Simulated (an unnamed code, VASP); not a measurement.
# Cross-check of TiSe2 between VASP and the unnamed code, part 2 of 2

Aim: how closely do two programs agree when they are given the same cell, functional and k mesh? The cell is taken from a series of runs on this material, whose earlier steps may have relaxed, scaled, displaced or heated it; both programs get it as it stands.

VASP 6.6.1 and the unnamed code.

So far: Set-up; VASP: zone-centre phonons, LDA.

**3. The unnamed code: zone-centre phonons, LDA**

Level of this step: the unnamed code beside VASP: Kohn-Sham DFT, plane waves, LDA (unnamed code).

The unnamed code runs on its PAW soft_1 files.

The same cell, functional (in two slightly different forms), mesh and smearing now go to the unnamed code.

input.yaml

```yaml
crystal:
  lattice:
    - [3.4466346668, 0.0, 0.0]
    - [-1.7233173334, 2.984873179, 0.0]
    - [0.0, 0.0, 5.746382741]
  atoms:
    - { symbol: Ti, position: [0.0, 0.0, 0.0] }
    - { symbol: Se, position: [0.3333333333, 0.6666666667, 0.265105474] }
    - { symbol: Se, position: [0.6666666667, 0.3333333333, 0.734894526] }
kpoints:
  mp_grid: { grid: [9, 9, 4] }
hamiltonian:
  xc: lda
  pseudopotentials: { kind: paw, paw: { folder: soft_1 }, xc_functional: pbe }
scf:
  occupations: { method: gaussian, width: 0.1 }
output:
  eigenvalues: true
basis:
  ecutwfc: 260.0
phonons:
  method: dfpt
```

Launch:

```bash
> dft run input.yaml --threads 4 --pin off --max-ram 8192MiB --backend cpu --events-out ev --progress --plain --runs-dir out
```

Numbers of over 12 decimals in the logs are rounded to 6 here.

Output:

```text
Warning: basis.ecutwfc = 260 eV is below the records' recommended 420 eV, and the density's cutoff is lower with it unless basis.ecutrho_ratio is high enough to keep the records' density cutoff: compare with a run at a higher cutoff
Engine: dft, x86_64-unknown-linux-gnu
Pseudopotentials: kind: paw
Pseudopotential: Ti, paw, valence charge 12, recommended cutoff 420 eV (normal), soft_1/Ti.paw
Pseudopotential: Se, paw, valence charge 16, recommended cutoff 420 eV (normal), soft_1/Se.paw
Functional definition: SPW92
  exchange = slater_x
  correlation = pw_c
Crystal: 3 atoms, lattice volume = 59.117 Å³
Basis set: ecut = 260 eV, 549 PW (Γ), exchange–correlation on 40×40×64 points (8 copies of the dense FFT grid, shifted against one another)
Bands: 27, of which v1, the nominal top of the filled ones, is band 22 counted from 1 (21 counted from 0)
Symmetry: 12 space group operations
k-points: 95 of 324 (irreducible under 2 space group operations, time reversal used)
Non-local potential: Ti, projectors of the file, l = 0: 3, l = 1: 2, l = 2: 3, l = 3: 1
Non-local potential: Se, projectors of the file, l = 0: 2, l = 1: 2, l = 2: 3, l = 3: 1
PAW form: soft (Blöchl's): semilocal exchange-correlation on the pseudo side does not see the compensation charge
PAW frozen core: Ti, regenerated for the run's functional, and the local potential with it (the file was generated under x = pbe(κ = 0.804, μ = 0.219515), c = pbe(β = 0.066725))
PAW frozen core: Se, regenerated for the run's functional, and the local potential with it (the file was generated under x = pbe(κ = 0.804, μ = 0.219515), c = pbe(β = 0.066725))
PAW one-centre angular grid: Ti, 590 points (default); XC on 64 Gauss nodes
PAW one-centre angular grid: Se, 590 points (default); XC on 64 Gauss nodes
Initial density: superposition of atomic densities (chi_scale 0.1, normalization cell, long waves kept (reshape's long-wave potential 0.06 eV rms))
Initial wavefunctions: pseudopotential atomic-orbital guess
Functional: x = slater, c = lda
SCF iter   1: F=—  HF=-13224.347882 eV  |F-HF|=—  |Δ(HF+E_count)|=         —  Δρ=1.89e-1  dr2=5.65e1  ethr=3.10e-3  ⟨swp⟩=4.5  Hψ=8800  notcnv=0
preconditioner: auto → Kerker (q_TF=auto, 2.597 Å⁻¹)  [metal: Δε(μ)=0.066 eV  Ē_g=6.614 eV  σ=0.100 eV  W_gap=0.34  n_scr=22 (ndim 8)  ℏωp=19.3 eV  f_vac=0.005  D(μ)=2.13/eV (n_scr^D=22)]
SCF iter   2: F=—  HF=-13221.468132 eV  |F-HF|=—  |Δ(HF+E_count)|=    2.88e0  Δρ=1.06e-1  dr2=2.07e1  ethr=3.10e-3  ⟨swp⟩=3.0  Hψ=5740  notcnv=0  defer=20
SCF iter   3: F=—  HF=-13219.590810 eV  |F-HF|=—  |Δ(HF+E_count)|=    1.88e0  Δρ=2.44e-2  dr2=1.35e0  ethr=3.10e-3  ⟨swp⟩=2.1  Hψ=3646  notcnv=0  defer=20
SCF iter   4: F=—  HF=-13219.428135 eV  |F-HF|=—  |Δ(HF+E_count)|=   1.63e-1  Δρ=6.74e-3  dr2=6.52e-2  ethr=3.07e-3  ⟨swp⟩=2.0  Hψ=3474  notcnv=0  defer=40
SCF iter   5: F=—  HF=-13219.414082 eV  |F-HF|=—  |Δ(HF+E_count)|=   1.41e-2  Δρ=2.78e-3  dr2=5.88e-3  ethr=1.48e-4  ⟨swp⟩=2.0  Hψ=3527  notcnv=0  defer=44
SCF iter   6: F=—  HF=-13219.413233 eV  |F-HF|=—  |Δ(HF+E_count)|=   8.49e-4  Δρ=1.32e-3  dr2=1.50e-3  ethr=1.34e-5  ⟨swp⟩=2.1  Hψ=4525  notcnv=0  defer=44
SCF iter   7: F=—  HF=-13219.413072 eV  |F-HF|=—  |Δ(HF+E_count)|=   1.61e-4  Δρ=5.24e-4  dr2=2.38e-4  ethr=3.41e-6  ⟨swp⟩=2.0  Hψ=3058  notcnv=0  defer=44
SCF iter   8: F=—  HF=-13219.413041 eV  |F-HF|=—  |Δ(HF+E_count)|=   3.09e-5  Δρ=1.05e-4  dr2=9.30e-6  ethr=5.41e-7  ⟨swp⟩=1.7  Hψ=2761  notcnv=0  defer=44
SCF iter   9: F=—  HF=-13219.413039 eV  |F-HF|=—  |Δ(HF+E_count)|=   2.40e-6  Δρ=1.64e-5  dr2=1.59e-7  ethr=2.11e-8  ⟨swp⟩=2.1  Hψ=3006  notcnv=0  defer=44
SCF iter  10: F=—  HF=-13219.413038 eV  |F-HF|=—  |Δ(HF+E_count)|=   9.25e-7  Δρ=6.46e-6  dr2=2.86e-8  ethr=3.62e-10  ⟨swp⟩=2.4  Hψ=3354  notcnv=0  defer=44
SCF iter  11: F=—  HF=-13219.413038 eV  |F-HF|=—  |Δ(HF+E_count)|=   1.61e-9  Δρ=1.77e-6  dr2=1.71e-9  ethr=6.50e-11  ⟨swp⟩=1.3  Hψ=2597  notcnv=0  defer=44
SCF iter  12: F=—  HF=-13219.413038 eV  |F-HF|=—  |Δ(HF+E_count)|=  5.64e-11  Δρ=3.66e-7  dr2=1.25e-10  ethr=3.88e-12  ⟨swp⟩=2.0  Hψ=3249  notcnv=0  defer=44
SCF iter  13: F=—  HF=-13219.413038 eV  |F-HF|=—  |Δ(HF+E_count)|=  3.64e-12  Δρ=1.23e-7  dr2=1.85e-11  ethr=1.00e-12  ⟨swp⟩=1.0  Hψ=2521  notcnv=0  defer=44
SCF iter  14: F=-13219.413038 eV  HF=-13219.413038 eV  |F-HF|=1.82e-12  |Δ(HF+E_count)|=  5.46e-12  Δρ=3.58e-8  dr2=1.49e-12  ethr=1.00e-12  ⟨swp⟩=7.0  Hψ=10237  notcnv=0
SCF 1 converged in 14 iterations: F = -13219.413038 eV  dr2 = 1.49e-12
  greatest PAW one-centre occupation: 1.001 electrons in one spin orbital (limit 2), on the Ti atom at site 0 (counted from 0), in its partial waves of l = 1
DFPT response loops at Γ: preconditioner auto → Kerker (q_TF=auto, 2.597 Å⁻¹) (partly filled bands, converged f_vac=0.020); β = 1.00, the filter's whole step (`scf.mixing.beta` (0.50) is not read by the response loops under this deck's `scf.mixing.preconditioner`; to damp them name `kerker` or `kerker_dos`, under which they read `scf.mixing.beta`, and type it under 1.00, their step now; both keys bind the ground state too); Broyden in place of MSR1
SCF converged after 14 iterations
Free energy (F): -13219.413038 eV
Harris-Foulkes:  -13219.413038 eV  (|F-HF|=1.82e-12)
Internal energy: -13219.409437 eV  (E = F + TS)
E sigma→0 (E₀):  -13219.411238 eV
Entropy (-TS):   -0.003600 eV (-1.200 meV/atom)
Fermi energy:    10.414692 eV
--- Per-component energies (eV) ---
  E_band       = -904.068866
  E_kinetic    = 506.650091
  E_local      = -5944.171107  (includes V_loc(G=0)·N_el)
  E_nonlocal   = -621.608399
  E_hartree    = 3040.309943
  E_xc         = -286.905732
  E_vxc        = -329.059365  (∫ρ·V_xc dr)
  E_paw        = -5100.132786  (= ΣΔE_a)
  E_vpaw       = -596.459370  (= ΣTr[D̂ρ^β])
  E_aug_tail   = -0.040657  (compensation charges beyond the density's cutoff)
  E_ewald      = -4818.271461
  E_core_change = 4.760670  (= ΣΔE_core)
  E_smearing   = -0.003600  (= −TS)
  E_closure    = 0.000000  (closes the sum)
  Σ components = -13219.413038   (vs F -13219.413038, Δ=0.00e0)
--- Band table (eV; the first three rows and the last of 95) ---
  k-point 0: bands = [... 18 lower, 8.1077, 10.9776, 11.0046, 11.0046, 11.0487, 11.1293, 11.1293, 13.9855, ... 1 higher]
  k-point 1: bands = [... 18 lower, 8.1386, 9.2504, 10.9218, 10.9218, 10.9717, 10.9717, 11.6946, 14.2249, ... 1 higher]
  k-point 2: bands = [... 18 lower, 8.1793, 8.1793, 10.7730, 10.7730, 10.8948, 10.8948, 11.8155, 14.4688, ... 1 higher]
  k-point 94: bands = [... 18 lower, 7.7367, 7.8189, 8.2681, 8.6355, 11.4061, 11.5748, 12.3839, 13.5503, ... 1 higher]
--- Phonons (Γ-DFPT): 4 representative perturbations + reference, on 95 of 324 k-points (Σ response iterations 27) ---
  k mesh reduced under 2 symmetry operations, with k and −k counted as one. Each operation leaves every solved perturbation unchanged. A smaller set is not used because it would not reduce the number of displacements times k-points to solve
  ASR residual: 3.949e-5 → 0.000e0 eV/Å²; symmetrization residual: 2.912e-5 eV/Å²
  ASR residual per site (eV/Å²): 8.91e-6 3.95e-5 3.95e-5
  Γ frequencies (cm⁻¹): 0.00 0.00 0.00 142.94 142.94 190.06 190.06 205.52 322.09
  non-analytic LO–TO correction: not included (Born effective charges unavailable; polar crystals: no LO–TO splitting at Γ)
```

Elapsed: 38 s, on 4 threads of Intel Xeon at 2.50GHz (Skylake/Cascade Lake), shared host; peak memory 0.62 GiB.

**4. Comparison**

Known differences besides the potentials themselves: the two LDA forms differ slightly; the data sets hold 44 valence electrons in the unnamed code (on its PAW soft_1 files) and 24 in VASP; the cutoff is 260 eV in the unnamed code and 500 eV in VASP; VASP's log shows a relativistic correction to its local exchange, the unnamed code's none; the unnamed code's log warns that its cutoff lies below the recommended one. Total energies have different zeros and are not compared.

Compared:

```
                  quantity  unnamed  VASP  difference
optical mode 1 to 2 (cm⁻¹)   142.9  146.6     -2.49 %
optical mode 3 to 4 (cm⁻¹)   190.1  200.8     -5.37 %
     optical mode 5 (cm⁻¹)   205.5  209.1     -1.70 %
     optical mode 6 (cm⁻¹)   322.1  326.8     -1.45 %
```

Modes are paired by rising frequency, not by their patterns, so a pair may set unlike modes beside each other; they are those without the splitting of longitudinal modes.

**5. Summary of results**

| Quantity | Value |
| --- | --- |
| r.m.s. difference of the optical zone-centre modes, each program's sorted by frequency (zone-centre phonons, LDA) | 7.0 cm⁻¹ |
| difference in optical mode 3 to 4 (zone-centre phonons, LDA) | -5.4 % |

What this shows: The r.m.s. difference of the optical zone-centre modes, each program's sorted by frequency is 7.0 cm⁻¹ (zone-centre phonons, LDA). The data sets hold unlike numbers of valence electrons (44 in the unnamed code and 24 in VASP), so part of the differences may come from the potentials. Among the rows given in per cent, the largest difference of the zone-centre phonons, LDA pair is in optical mode 3 to 4, -5.4 %. How closely two codes agree says nothing of how well the functional describes the real material.

[Lines on the potential files, build, host, timing and source positions are cut from VASP's logs without a mark.]

[Logs are printed without paths, hosts, clocks, repeated set-up lines and the standing remarks that a program may print on its own settings, such as how far it seeks lower states.]

[Hosts, paths, dates, database ids (printed as entryN), source tags and the programs' standing remarks are cut or masked in the printed files.]

[VASP runs that did not converge can be left out without a line of their own.]
